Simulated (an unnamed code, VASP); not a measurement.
# KCrF3: VASP beside the unnamed code, part 2 of 2

Aim: how closely do two programs agree when they are given the same cell, functional and k mesh? The cell is taken from a series of runs on this material, whose earlier steps may have relaxed, scaled, displaced or heated it; both programs get it as it stands.

VASP 6.6.1 and the unnamed code, in part a development build.

So far: The starting structure; the unnamed code: single point, r2SCANh with an exact-exchange share of 0.1.

In doubt: where a d or f shell is part filled, a hybrid can land on a higher state (step 2), so the values of those runs are not to be relied on.

### 3. VASP: single point, r2SCANh with an exact-exchange share of 0.1

Level of this step: r2SCANh, spin-polarised from a ferromagnetic start; plane waves and PAW (Cr_pv, K_sv, F) (VASP).

The same cell, functional, mesh and smearing now go to VASP, with its own data sets.

Lines of VASP's logs that name or quote its potential files are left out.

The run reads the wave functions of an earlier VASP run, which isn't shown here.

File INCAR:

```
SYSTEM = KCrF3
PREC = Accurate
ENCUT = 520
EDIFF = 1E-06
NELM = 100
ISMEAR = -1
SIGMA = 0.02
LREAL = .FALSE.
ALGO = Normal
LHFCALC = .TRUE.
AEXX = 0.1
METAGGA = R2SCAN
LASPH = .TRUE.
NBANDS = 61
ISPIN = 2
MAGMOM = 3.12 3.11 0 0 0.02 0.02 0.04 0.04 0.04 0.04
LMAXMIX = 4
PRECFOCK = Fast
LORBIT = 11
LWAVE = .FALSE.
LCHARG = .FALSE.
KPAR = 2
NCORE = 8
ISIF = 2
```

File POSCAR:

```
KCrF3
1.0
    3.9882640563     -4.2877350000      0.0000000000
    3.9882640563      4.2877350000      0.0000000000
   -3.9818678579      0.0000000000      4.2534572266
Cr K F
2 2 6
Direct
    0.5000000000      0.5000000000      0.5000000000
    0.0000000000      0.0000000000      0.5000000000
    0.7462731287      0.2537268713      0.0000000000
    0.2537268713      0.7462731287      0.0000000000
    0.7173695135      0.7173695135      0.4340968992
    0.2826304865      0.2826304865      0.5659031008
    0.2705250644      0.7294749356      0.5000000000
    0.7294749356      0.2705250644      0.5000000000
    0.1986593093      0.1986593093      0.9580252546
    0.8013406907      0.8013406907      0.0419747454
```

File KPOINTS:

```
Automatic mesh
0
Gamma
3 3 3
0 0 0
```

PAW data sets: Cr_pv, K_sv and F (PBE family, release 64).

Started as:

```console
> mpirun -np 16 vasp_std
```

Numbers of over 12 decimals in the logs are rounded to 6 here.

What it wrote:

```text
[banner, memory and clock lines left out]
running   16 mpi-ranks, on    1 nodes
 distrk:  each k-point on    8 cores,    2 groups
 distr:  one band on    8 cores,    1 groups

 POSCAR found type information on POSCAR CrK F
 POSCAR found :  3 types and      10 ions
|                                                                             |
|               ----> ADVICE to this user running VASP <----                  |
|                                                                             |
|     You enforced a specific xc type in the INCAR file but a different       |
|     [... a line on the potential file left out ...]
|     I HOPE YOU KNOW WHAT YOU ARE DOING!                                     |
|                                                                             |

 LDA part: xc-table for (None), standard interpolation
 found WAVECAR, reading the header
 POSCAR, INCAR and KPOINTS ok, starting setup
 FFT: planning ... GRIDC
 FFT: planning ... GRID_SOFT
 FFT: planning ... GRID
 reading WAVECAR
 the WAVECAR file was read successfully
 initial charge from wavefunction
 entering main loop
       N       E                     dE             d eps       ncg     rms          rms(c)
DAV:   1    -0.958357180697E+02   -0.95836E+02   -0.32355E+00  2674   0.103E+01    0.407E+00
DAV:   2    -0.958658414673E+02   -0.30123E-01   -0.33499E-01  3431   0.291E+00    0.268E+00
DAV:   3    -0.958659785245E+02   -0.13706E-03   -0.45109E-02  3170   0.102E+00    0.168E+00
DAV:   4    -0.958640253369E+02    0.19532E-02   -0.37378E-03  3280   0.402E-01    0.100E+00
DAV:   5    -0.958643864691E+02   -0.36113E-03   -0.99423E-04  3208   0.177E-01    0.866E-01
DAV:   6    -0.958644084654E+02   -0.21996E-04   -0.18774E-04  3176   0.879E-02    0.703E-01
DAV:   7    -0.958646291746E+02   -0.22071E-03   -0.68619E-05  3408   0.491E-02    0.635E-01
DAV:   8    -0.958646590359E+02   -0.29861E-04   -0.21946E-05  3248   0.305E-02    0.494E-01
DAV:   9    -0.958647124945E+02   -0.53459E-04   -0.10286E-05  3392   0.195E-02    0.371E-01
DAV:  10    -0.958647272882E+02   -0.14794E-04   -0.83913E-06  2920   0.125E-02    0.254E-01
DAV:  11    -0.958647604092E+02   -0.33121E-04   -0.66449E-06  2464   0.919E-03    0.165E-01
DAV:  12    -0.958647797043E+02   -0.19295E-04   -0.51035E-06  2416   0.669E-03    0.999E-02
DAV:  13    -0.958648003492E+02   -0.20645E-04   -0.29262E-06  1832   0.453E-03    0.569E-02
DAV:  14    -0.958648119771E+02   -0.11628E-04   -0.15155E-06  1808   0.325E-03    0.311E-02
DAV:  15    -0.958648208645E+02   -0.88875E-05   -0.62196E-07  1680   0.226E-03    0.161E-02
DAV:  16    -0.958648253854E+02   -0.45209E-05   -0.20234E-07  1681   0.155E-03    0.862E-03
DAV:  17    -0.958648283346E+02   -0.29492E-05   -0.50229E-08  1506   0.106E-03    0.478E-03
DAV:  18    -0.958648296790E+02   -0.13444E-05   -0.16259E-08  1460   0.705E-04    0.296E-03
DAV:  19    -0.958648304681E+02   -0.78909E-06   -0.13669E-08  1460   0.489E-04
   1 F= -.95864830E+02 E0= -.95864830E+02  d E =-.158669E-11  mag=     8.0000
```

Parts of OUTCAR (step 3):

```text
ion  position               nearest neighbor table
   1  0.500  0.500  0.500-   7 1.97   8 1.97   5 2.02   6 2.02  10 2.32   9 2.32
   2  0.000  0.000  0.500-   9 1.96  10 1.96   5 2.01   6 2.01   7 2.32   8 2.32
   3  0.746  0.254  0.000-   9 2.80  10 2.80   5 2.81   6 2.81
   4  0.254  0.746  0.000-   9 2.80  10 2.80   5 2.81   6 2.81
   5  0.717  0.717  0.434-   2 2.01   1 2.02   3 2.81   4 2.81
   6  0.283  0.283  0.566-   2 2.01   1 2.02   3 2.81   4 2.81
   7  0.271  0.729  0.500-   1 1.97   2 2.32
   8  0.729  0.271  0.500-   1 1.97   2 2.32
   9  0.199  0.199  0.958-   2 1.96   1 2.32   3 2.80   4 2.80
  10  0.801  0.801  0.042-   2 1.96   1 2.32   4 2.80   3 2.80

  LATTYP: Found a base centered monoclinic cell.
 ALAT       =     7.9765281126
 B/A-ratio  =     1.0750880432
 C/A-ratio  =     0.7304456172
 COS(beta)  =    -0.6834158639

 Subroutine GETGRP returns: Found  4 space group operations
 (whereof  4 operations were pure point group operations)

The static configuration has the point symmetry C_2h.

 Found     10 irreducible k-points:

   k-points           NKPTS =     10   k-points in BZ     NKDIM =     27   number of bands    NBANDS=     61

   dimension x,y,z NGX =    48 NGY =   48 NGZ =   48
   dimension x,y,z NGXF=    96 NGYF=   96 NGZF=   96

   ENCUT  =  520.0 eV  38.22 Ry    6.18 a.u.  10.89 10.89 10.83*2*pi/ulx,y,z

   NELECT =      84.0000    total number of electrons

 k-points in reciprocal lattice and weights: Automatic mesh
   0.00000000  0.00000000  0.00000000       0.037
   0.33333333 -0.00000000  0.00000000       0.148
   0.33333333  0.33333333  0.00000000       0.074
  -0.33333333  0.33333333  0.00000000       0.074
   0.00000000  0.00000000  0.33333333       0.074
   0.33333333 -0.00000000  0.33333333       0.148
  -0.33333333  0.00000000  0.33333333       0.148
   0.33333333  0.33333333  0.33333333       0.074
  -0.33333333  0.33333333  0.33333333       0.148
  -0.33333333 -0.33333333  0.33333333       0.074

  exchange ACFDT corr.  =         0.00000000  see jH, gK, PRB 81, 115126

 average (electrostatic) potential at core
       1 -74.0396       2 -74.0273       3 -35.8084       4 -35.8084       5 -78.6871
       6 -78.6871       7 -78.1665       8 -78.1665       9 -78.1356      10 -78.1356

 E-fermi :   3.2403

 spin component 1
 k-point     1 :       0.0000    0.0000    0.0000
  band No.  band energies     occupation
    ...
     42       1.5616      1.00000
     43       1.6040      1.00000
     44       1.6332      1.00000
     45       2.0465      1.00000
     46       2.3701      1.00000
     47       5.2748      0.00000
     48       6.0671      0.00000
     49       6.4458      0.00000
     50       7.5457      0.00000
     51       7.5547      0.00000
    ...

 k-point     2 :       0.3333   -0.0000    0.0000
  band No.  band energies     occupation
    ...
     42       1.4387      1.00000
     43       1.4544      1.00000
     44       1.4657      1.00000
     45       2.3274      1.00000
     46       2.5225      1.00000
     47       5.6179      0.00000
     48       6.0147      0.00000
     49       6.7326      0.00000
     50       7.5417      0.00000
     51       7.5601      0.00000
    ...

 k-point     3 :       0.3333    0.3333    0.0000
  band No.  band energies     occupation
    ...
     42       1.3724      1.00000
     43       1.4380      1.00000
     44       1.4384      1.00000
     45       2.1897      1.00000
     46       2.5249      1.00000
     47       5.4233      0.00000
     48       6.0728      0.00000
     49       7.5332      0.00000
     50       7.5420      0.00000
     51       8.3264      0.00000
    ...

 k-point     4 :      -0.3333    0.3333    0.0000
  band No.  band energies     occupation
    ...
     42       1.4100      1.00000
     43       1.4793      1.00000
     44       1.5583      1.00000
     45       2.2260      1.00000
     46       2.4053      1.00000
     47       5.1730      0.00000
     48       6.4156      0.00000
     49       7.0472      0.00000
     50       7.5473      0.00000
     51       7.5627      0.00000
    ...

 k-point     5 :       0.0000    0.0000    0.3333
  band No.  band energies     occupation
    ...
     42       1.4010      1.00000
     43       1.4338      1.00000
     44       1.6080      1.00000
     45       2.2098      1.00000
     46       2.3943      1.00000
     47       5.2051      0.00000
     48       6.3993      0.00000
     49       7.1098      0.00000
     50       7.5487      0.00000
     51       7.5655      0.00000
    ...

 k-point     6 :       0.3333   -0.0000    0.3333
  band No.  band energies     occupation
    ...
     42       1.3922      1.00000
     43       1.4014      1.00000
     44       1.4578      1.00000
     45       2.2007      1.00000
     46       2.5116      1.00000
     47       5.4395      0.00000
     48       6.0755      0.00000
     49       7.5323      0.00000
     50       7.5433      0.00000
     51       8.2913      0.00000
    ...

  Total       -0.4050589     -0.1030757     -0.0363073      0.0000000      0.0000000     -0.0458098
  in kB       -4.4611303     -1.1352272     -0.3998715      0.0000000      0.0000000     -0.5045282
  external PRESSURE =      -1.9987430 kB  Pullay stress =       0.0000000 kB

  energy-cutoff  :      520.00
  volume of cell :      145.47
      direct lattice vectors                 reciprocal lattice vectors
     3.988264056 -4.287735000  0.000000000     0.125367827 -0.116611684  0.117362911
     3.988264056  4.287735000  0.000000000     0.125367827  0.116611684  0.117362911
    -3.981867858  0.000000000  4.253457227     0.000000000  0.000000000  0.235102870

 POSITION                                       TOTAL-FORCE (eV/Angst)
 -----------------------------------------------------------------------------------
      1.99733      0.00000      2.12673        -0.000000      0.000000      0.000000
     -1.99093      0.00000      2.12673        -0.000000      0.000000      0.000000
      3.98826     -2.11191      0.00000        -0.000000     -0.027550      0.000000
      3.98826      2.11191      0.00000        -0.000000      0.027550      0.000000
      3.99360      0.00000      1.84641        -0.026214      0.000000     -0.019899
      0.00106      0.00000      2.40704         0.026214      0.000000      0.019899
      1.99733      1.96786      2.12673        -0.000000      0.011357      0.000000
      1.99733     -1.96786      2.12673        -0.000000     -0.011357      0.000000
     -2.23012      0.00000      4.07492        -0.033695      0.000000      0.063520
      6.22478      0.00000      0.17854         0.033695      0.000000     -0.063520
 -----------------------------------------------------------------------------------
    total drift:                               -0.000135      0.000000      0.000045

  FREE ENERGIE OF THE ION-ELECTRON SYSTEM (eV)
  ---------------------------------------------------
  free  energy   TOTEN  =       -95.8648304681 eV

  energy  without entropy=      -95.8648304681  energy(sigma->0) =      -95.86483047

 total charge
# of ion       s       p       d       tot
------------------------------------------
    1        0.232   6.173   4.132  10.538
    2        0.234   6.176   4.135  10.544
    3        1.954   5.682   0.017   7.653
    4        1.954   5.682   0.017   7.653
    5        1.737   4.421   0.000   6.158
    6        1.737   4.421   0.000   6.158
    7        1.739   4.402   0.000   6.142
    8        1.739   4.402   0.000   6.142
    9        1.739   4.404   0.000   6.143
   10        1.739   4.404   0.000   6.143
--------------------------------------------------
tot         14.806  50.167   8.301  73.274

 magnetization (x)
# of ion       s       p       d       tot
------------------------------------------
    1        0.061   0.019   3.666   3.746
    2        0.060   0.019   3.661   3.741
    3        0.000   0.000   0.001   0.001
    4        0.000   0.000   0.001   0.001
    5        0.001   0.014   0.000   0.015
    6        0.001   0.014   0.000   0.015
    7        0.005   0.024   0.000   0.029
    8        0.005   0.024   0.000   0.029
    9        0.005   0.025   0.000   0.029
   10        0.005   0.025   0.000   0.029
--------------------------------------------------
tot          0.141   0.163   7.329   7.633

[... 6 further parts left out ...]
```

The k-mesh is coarse for unscreened exact exchange, which converges slowly with it.

### 4. Comparison

Known differences besides the potentials themselves: exact exchange at q = 0 is treated differently, which shows on coarse meshes; VASP keeps PBE cores, the unnamed code makes them for the functional; the data sets hold 88 valence electrons in the unnamed code (on its PAW soft_1 files) and 84 in VASP; the cutoff is 500 eV in the unnamed code and 520 eV in VASP; VASP takes a coarser grid for exact exchange (PRECFOCK = Fast); site moments are counted in spheres of each program's own size. Total energies have different zeros and are not compared.

The two programs side by side:

```tsv
quantity	unnamed code	VASP	difference
gap on the k mesh (eV)	2.344	2.253	+0.091
total moment (μB)	8.00	8.00	0.00
moment on Cr1 (μB)	3.12	3.75	-0.63
moment on Cr2 (μB)	3.11	3.74	-0.63
```

A gap on the mesh is an upper bound, since the band edges may lie between its points.

### 5. Summary of results

| Property | Result |
| --- | --- |
| difference in gap on the k mesh (single point, r2SCANh with an exact-exchange share of 0.1) | 0.091 eV |

What this shows: The difference in gap on the k mesh is 0.091 eV (single point, r2SCANh with an exact-exchange share of 0.1), beyond the 0.08 eV picked in this series as the mark of a large difference. The data sets hold unlike numbers of valence electrons (88 in the unnamed code and 84 in VASP), so part of the differences may come from the potentials. What causes the difference of the single point, r2SCANh with an exact-exchange share of 0.1 pair stays open here. How closely two codes agree says nothing of how well the functional describes the real material.

[Lines on the potential files, build, host, timing and source positions are cut from VASP's logs without a mark.]

[Logs are printed without paths, hosts, clocks, repeated set-up lines and the standing remarks that a program may print on its own settings, such as how far it seeks lower states.]

[Hosts, paths, dates, database ids (printed as entryN), source tags and the programs' standing remarks are cut or masked in the printed files.]

[VASP runs that did not converge can be left out without a line of their own.]
